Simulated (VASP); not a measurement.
# Ti5Ge3 (P6_3/mcm) in VASP: single point with PBEsol

Aim: the single point of Ti5Ge3 with PBEsol.

Program: VASP 6.6.1. These are calculated values, not measurements. Logs are shortened: lines on timing, memory, paths and dates and some standing lists are left out, and cuts for length are marked.

## (1) The cell of the first run

It takes space group P6_3/mcm (No. 193, hexagonal). Conventional cell: a = 7.502 Å, b = 7.502 Å, c = 5.142 Å, α = 90.00°, β = 90.00°, γ = 120.00°. Within 3.4 Å of Ti (site symmetry 32) lie 8 Ti at 2.57 to 3.14 Å and 6 Ge at 2.65 Å. Ti (site symmetry m2m) has 5 Ge at 2.57 to 2.78 Å and 10 Ti at 3.14 to 3.24 Å within 3.4 Å. Within 3.4 Å of Ge (site symmetry m2m) lie 9 Ti at 2.57 to 2.78 Å and 2 Ge at 3.05 Å.

## (2) Single point, PBEsol

INCAR

```
PREC = Accurate ; ENCUT = 620
EDIFF = 1E-6 ; ISMEAR = 0
SIGMA = 0.1 ; LREAL = F
LASPH = T ; NELM = 300
ALGO = All ; ISIF = 2
LWAVE = F ; LCHARG = F
GGA = PS ; NBANDS = 116
GGA_COMPAT = F ; ISEARCH = 1
KPAR = 4
```

KPOINTS

```
regular mesh
0
Gamma
  3 3 4
```

POSCAR

```
Ti5Ge3
1.0
    7.5019114803      0.0000000000      0.0000000000
   -3.7509557402      6.4968459189      0.0000000000
    0.0000000000      0.0000000000      5.1420353710
Ti Ge
10 6
Direct
    0.3333333333      0.6666666667      0.0000000000
    0.6666666667      0.3333333333      0.5000000000
    0.6666666667      0.3333333333      0.0000000000
    0.3333333333      0.6666666667      0.5000000000
    0.2491860672      0.0000000000      0.2500000000
    0.2491860672      0.2491860672      0.7500000000
    0.0000000000      0.2491860672      0.2500000000
    0.7508139328      0.0000000000      0.7500000000
    0.7508139328      0.7508139328      0.2500000000
    0.0000000000      0.7508139328      0.7500000000
    0.6095647811      0.0000000000      0.2500000000
    0.6095647811      0.6095647811      0.7500000000
    0.0000000000      0.6095647811      0.2500000000
    0.3904352189      0.0000000000      0.7500000000
    0.3904352189      0.3904352189      0.2500000000
    0.0000000000      0.3904352189      0.7500000000
```

Potentials or basis: VASP PAW PBE potentials, release 64 (Ti_sv, Ge_d).

Started as:

```
$ cat potpaw_PBE.64/Ti_sv/POTCAR potpaw_PBE.64/Ge_d/POTCAR > POTCAR
$ mpirun -np 4 vasp_std > vasp.out
```

OUTCAR:

```text
PREC = Accurate
   ENCUT = 620
   EDIFF = 1E-6
   ISMEAR = 0
   LREAL = F
   LASPH = T
   NELM = 300
   ISIF = 2
   GGA = PS

 ion  position               nearest neighbor table
   1  0.333  0.667  0.000-   4 2.57   4 2.57  13 2.65  14 2.65  16 2.65  11 2.65  12 2.65  15 2.65

   2  0.667  0.333  0.500-   3 2.57   3 2.57  16 2.65  11 2.65  13 2.65  14 2.65  15 2.65  12 2.65

   3  0.667  0.333  0.000-   2 2.57   2 2.57  16 2.65  11 2.65  13 2.65  14 2.65  15 2.65  12 2.65

   4  0.333  0.667  0.500-   1 2.57   1 2.57  13 2.65  14 2.65  16 2.65  11 2.65  12 2.65  15 2.65

   5  0.249  0.000  0.250-  13 2.57  15 2.57  11 2.70  14 2.78  14 2.78
   6  0.249  0.249  0.750-  16 2.57  14 2.57  12 2.70  15 2.78  15 2.78
   7  0.000  0.249  0.250-  11 2.57  15 2.57  13 2.70  16 2.78  16 2.78
   8  0.751  0.000  0.750-  16 2.57  12 2.57  14 2.70  11 2.78  11 2.78
   9  0.751  0.751  0.250-  13 2.57  11 2.57  15 2.70  12 2.78  12 2.78
  10  0.000  0.751  0.750-  14 2.57  12 2.57  16 2.70  13 2.78  13 2.78
  11  0.610  0.000  0.250-   7 2.57   9 2.57   2 2.65   3 2.65   1 2.65   4 2.65   5 2.70   8 2.78
                             8 2.78
  12  0.610  0.610  0.750-  10 2.57   8 2.57   1 2.65   4 2.65   3 2.65   2 2.65   6 2.70   9 2.78
                             9 2.78
  13  0.000  0.610  0.250-   5 2.57   9 2.57   1 2.65   4 2.65   3 2.65   2 2.65   7 2.70  10 2.78
                            10 2.78
  14  0.390  0.000  0.750-  10 2.57   6 2.57   1 2.65   4 2.65   3 2.65   2 2.65   8 2.70   5 2.78
                             5 2.78
  15  0.390  0.390  0.250-   7 2.57   5 2.57   2 2.65   3 2.65   1 2.65   4 2.65   9 2.70   6 2.78
                             6 2.78
  16  0.000  0.390  0.750-   8 2.57   6 2.57   2 2.65   3 2.65   1 2.65   4 2.65  10 2.70   7 2.78
                             7 2.78

  LATTYP: Found a hexagonal cell.
 ALAT       =     7.5019114803
 C/A-ratio  =     0.6854300247

  Lattice vectors:

 A1 = (   7.5019114803,   0.0000000000,   0.0000000000)
 A2 = (  -3.7509557402,   6.4968459189,   0.0000000000)
 A3 = (   0.0000000000,   0.0000000000,   5.1420353710)

Analysis of symmetry for initial positions (statically):
=====================================================================
 Subroutine PRICEL returns:
 Original cell was already a primitive cell.

 Routine SETGRP: Setting up the symmetry group for a
 hexagonal supercell.

 Subroutine GETGRP returns: Found 24 space group operations
 (whereof 12 operations were pure point group operations)
 out of a pool of 24 trial point group operations.

The static configuration has the point symmetry D_3d.
 The point group associated with its full space group is D_6h.

Analysis of symmetry for dynamics (positions and initial velocities):
=====================================================================
 Subroutine PRICEL returns:
 Original cell was already a primitive cell.

 Routine SETGRP: Setting up the symmetry group for a
 hexagonal supercell.

 Subroutine GETGRP returns: Found 24 space group operations
 (whereof 12 operations were pure point group operations)
 out of a pool of 24 trial point group operations.

The dynamic configuration has the point symmetry D_3d.
 The point group associated with its full space group is D_6h.

 Subroutine INISYM returns: Found 24 space group operations
 (whereof 12 operations are pure point group operations),
 and found     1 'primitive' translations

----------------------------------------------------------------------------------------

                                     Primitive cell

  volume of cell :     250.6164

  direct lattice vectors                    reciprocal lattice vectors
     7.501911480  0.000000000  0.000000000     0.133299360  0.076960421  0.000000000
    -3.750955740  6.496845919  0.000000000     0.000000000  0.153920843  0.000000000
     0.000000000  0.000000000  5.142035371     0.000000000  0.000000000  0.194475519

  length of vectors
     7.501911480  7.501911480  5.142035371     0.153920843  0.153920843  0.194475519

  position of ions in fractional coordinates (direct lattice)
     0.333333333  0.666666667  0.000000000
     0.666666667  0.333333333  0.500000000
     0.666666667  0.333333333  0.000000000
     0.333333333  0.666666667  0.500000000
     0.249186067  0.000000000  0.250000000
     0.249186067  0.249186067  0.750000000
[... 8 lines left out ...]
     0.390435219  0.390435219  0.250000000
     0.000000000  0.390435219  0.750000000

  ion indices of the primitive-cell ions
   primitive index   ion index
                 1           1
                 2           2
                 3           3
                 4           4
                 5           5
                 6           6
[... 8 lines left out ...]
                15          15
                16          16

----------------------------------------------------------------------------------------

 KPOINTS: regular mesh

Automatic generation of k-mesh.
 Grid dimensions read from file:
 generate k-points for:    3    3    4

 Generating k-lattice:

  Cartesian coordinates                     Fractional coordinates (reciprocal lattice)
     0.044433120  0.025653474  0.000000000     0.333333333 -0.000000000  0.000000000
     0.000000000  0.051306948  0.000000000     0.000000000  0.333333333  0.000000000
     0.000000000  0.000000000  0.048618880     0.000000000  0.000000000  0.250000000

  Length of vectors
     0.051306948  0.051306948  0.048618880

  Shift w.r.t. Gamma in fractional coordinates (k-lattice)
     0.000000000  0.000000000  0.000000000

 Subroutine IBZKPT returns following result:
 ===========================================

 Found      9 irreducible k-points:

 Following reciprocal coordinates:
            Coordinates               Weight
  0.000000  0.000000  0.000000      1.000000
  0.333333  0.000000  0.000000      6.000000
  0.333333  0.333333  0.000000      2.000000
  0.000000  0.000000  0.250000      2.000000
  0.333333  0.000000  0.250000     12.000000
  0.333333  0.333333  0.250000      4.000000
  0.000000  0.000000  0.500000      1.000000
  0.333333  0.000000  0.500000      6.000000
  0.333333  0.333333  0.500000      2.000000
   k-points           NKPTS =      9   k-points in BZ     NKDIM =      9   number of bands    NBANDS=    116
   number of dos      NEDOS =    301   number of ions     NIONS =     16
   total plane-waves  NPLWV = 172032
   dimension x,y,z NGX =    64 NGY =   64 NGZ =   42
   dimension x,y,z NGXF=   128 NGYF=  128 NGZF=   84
   ions per type =              10   6
   NGX,Y,Z   is equivalent  to a cutoff of  14.18, 14.18, 13.58 a.u.
   NGXF,Y,Z  is equivalent  to a cutoff of  28.37, 28.37, 27.16 a.u.
 SYSTEM =  unknown system
   PREC   = accura    normal or accurate (medium, high low for compatibility)
   ISTART =      0    job   : 0-new  1-cont  2-samecut
   ICHARG =      2    charge: 1-file 2-atom 10-const
   ISPIN  =      1    spin polarized calculation?
   LNONCOLLINEAR =      F non collinear calculations
   LSORBIT =      F    spin-orbit coupling
   LASPH  =      T    aspherical Exc in radial PAW
   ENCUT  =  620.0 eV  45.57 Ry    6.75 a.u.  15.23 15.23 10.44*2*pi/ulx,y,z
   NELM   =    300;   NELMIN=  2; NELMDL= -5     # of ELM steps
   EDIFF  = 0.1E-05   stopping-criterion for ELM
   LREAL  =      F    real-space projection
   EDIFFG = 0.1E-04   stopping-criterion for IOM
   NSW    =      0    number of steps for IOM
   IBRION =     -1    ionic relax: 0-MD 1-quasi-New 2-CG
   NFREE  =      0    steps in history (QN), initial steepest desc. (CG)
   ISIF   =      2    stress and relaxation
   ISYM   =      2    0-nonsym 1-usesym 2-fastsym
   POTIM  = 0.5000    time-step for ionic-motion
   TEBEG  =    0.0;   TEEND  =   0.0 temperature during run
   PSTRESS=    0.0 pullay stress
   NELECT =     204.0000    total number of electrons
   NUPDOWN=      -1.0000    fix difference up-down
   EMIN   =  10.00;   EMAX   =-10.00  energy-range for DOS
   EFERMI =   0.00;   METHOD = LEGACY
   ISMEAR =     0;   SIGMA  =   0.10  broadening in eV -4-tet -1-fermi 0-gaus
   EFERMI_NEDOS =   21; number of points for ismear=-14 and -15
   IALGO  =     58    algorithm
   IMIX   =      4    mixing-type and parameters
     AMIX     =   0.40;   BMIX     =  1.00
     AMIX_MAG =   1.60;   BMIX_MAG =  1.00
  volume/ion in A,a.u.               =      15.66       105.70
  Fermi-wavevector in a.u.,A,eV,Ry     =   1.528557  2.888554 31.789838  2.336487
  Thomas-Fermi vector in A             =   2.636299
   LORBIT       =      0    0 simple, 1 ext, 2 COOP (PROOUT), +10 PAW based schemes
   GGA     = PS    functional components
   LHFCALC =     F    Hartree Fock is set to
   AEXX    =    0.0000 exact exchange contribution
   IVDW    =     0    specifies the selected vdW correction
   LEPSILON=     F    determine dielectric tensor
   LRPA    =     F    only Hartree local field effects (RPA)
 non-spin polarized calculation
 Gauss-broadening in eV      SIGMA  =   0.10
  energy-cutoff  :      620.00
  volume of cell :      250.62
 maximum number of plane-waves:      8841
 NGX is ok and might be reduce to    64
   NGX = 31   NGY = 31   NGZ = 21

 number of electron     204.0000042 magnetization

 Free energy of the ion-electron system (eV)
  ---------------------------------------------------
  ext. energy  EPLUGINS =         0.00000000
  ---------------------------------------------------
  free energy    TOTEN  =      -125.33506763 eV

  energy without entropy =     -125.28156604  energy(sigma->0) =     -125.30831684

 E-fermi :   8.8517     XC(G=0): -12.2054

 val. band max:        8.8234985001   @ k =   0.3333   0.3333   0.2500
 cond. band min:       8.8839472646   @ k =   0.3333   0.3333   0.0000
 fundamental gap:      0.0604487645
 Fermi energy:         8.8517044871

 k-point     1 :       0.0000    0.0000    0.0000
  band No.  band energies     occupation
      1     -47.8755      2.00000
      2     -47.8592      2.00000
      3     -47.8592      2.00000
      4     -47.8463      2.00000
      5     -47.8452      2.00000
      6     -47.8452      2.00000
[... 106 lines left out ...]
    113      10.6314      0.00000
    114      10.7065      0.00000
[... 934 lines left out ...]
    113      10.2391      0.00000
    114      10.2671      0.00000
 [bands above 114 left out]

------------------------ aborting loop because EDIFF is reached ----------------------------------------

  FORCE on cell =-STRESS in cart. coord.  units (eV):
  Direction    XX          YY          ZZ          XY          YZ          ZX
  --------------------------------------------------------------------------------------
  -------------------------------------------------------------------------------------
  Total        0.0695275      0.0695275     -0.0606700     -0.0000000      0.0000000      0.0000000
  in kB        0.4444853      0.4444853     -0.3878599     -0.0000000      0.0000000      0.0000000
  external PRESSURE =       0.1670369 kB  Pullay stress =       0.0000000 kB

 VOLUME and BASIS-vectors are now :
 -----------------------------------------------------------------------------
  energy-cutoff  :      620.00
  volume of cell :      250.62
      direct lattice vectors                 reciprocal lattice vectors
     7.501911480  0.000000000  0.000000000     0.133299360  0.076960421  0.000000000
    -3.750955740  6.496845919  0.000000000     0.000000000  0.153920843  0.000000000
     0.000000000  0.000000000  5.142035371     0.000000000  0.000000000  0.194475519

 POSITION                                       TOTAL-FORCE (eV/Angst)
 -----------------------------------------------------------------------------------
     -0.00000      4.33123      0.00000        -0.000000      0.000000      0.000000
      3.75096      2.16562      2.57102        -0.000000      0.000000      0.000000
      3.75096      2.16562      0.00000        -0.000000      0.000000      0.000000
     -0.00000      4.33123      2.57102        -0.000000      0.000000      0.000000
      1.86937      0.00000      1.28551        -0.001713      0.000000     -0.000000
      0.93469      1.61892      3.85653        -0.000856     -0.001483     -0.000000
[... 8 lines left out ...]
      1.46451      2.53660      1.28551        -0.020098     -0.034811     -0.000000
     -1.46451      2.53660      3.85653         0.020098     -0.034811      0.000000
 -----------------------------------------------------------------------------------
    total drift:                               -0.000000      0.000000     -0.000000

  FREE ENERGIE OF THE ION-ELECTRON SYSTEM (eV)
  ---------------------------------------------------
  free  energy   TOTEN  =      -125.3350676298 eV

  energy  without entropy=     -125.2815573730  energy(sigma->0) =     -125.30831250
```

Wall time 4.1 min (4 MPI ranks of Intel Xeon 6975P-C (Granite Rapids), shared host); peak memory 0.84 GiB.

Results:

- Free energy: -125.3351 eV
- Pressure: 0.0 GPa
- Largest force: 0.040 eV/Å
- Band gap on the k mesh: zero (bands 102 and 103 overlap by 0.42 eV)

Forces on the atoms (eV/Å):
```
Ti   0.000  0.000  0.000
Ti   0.000  0.000  0.000
Ti   0.000  0.000  0.000
Ti   0.000  0.000  0.000
Ti  -0.002  0.000  0.000
Ti  -0.001 -0.001  0.000
Ti   0.001 -0.001  0.000
Ti   0.002  0.000  0.000
Ti   0.001  0.001  0.000
Ti  -0.001  0.001  0.000
Ge   0.040  0.000  0.000
Ge   0.020  0.035  0.000
Ge  -0.020  0.035  0.000
Ge  -0.040  0.000  0.000
Ge  -0.020 -0.035  0.000
Ge   0.020 -0.035  0.000
```

Levels at points of the mesh, in eV from the Fermi level:
```
           k point  band 99  band 100  band 101  band 102  band 103  band 104  band 105  band 106
(0.00, 0.00, 0.00)    -1.00     -0.54     -0.54     -0.52      0.32      0.32      0.37      0.37
(0.00, 0.00, 0.50)    -0.81     -0.81      0.38      0.38      0.42      0.42      0.42      0.42
```

Caveat: the PAW data sets were made with another functional, which shifts forces and pressure a little.

The gap in the log of VASP goes by the Fermi energy; the results here count the filled bands.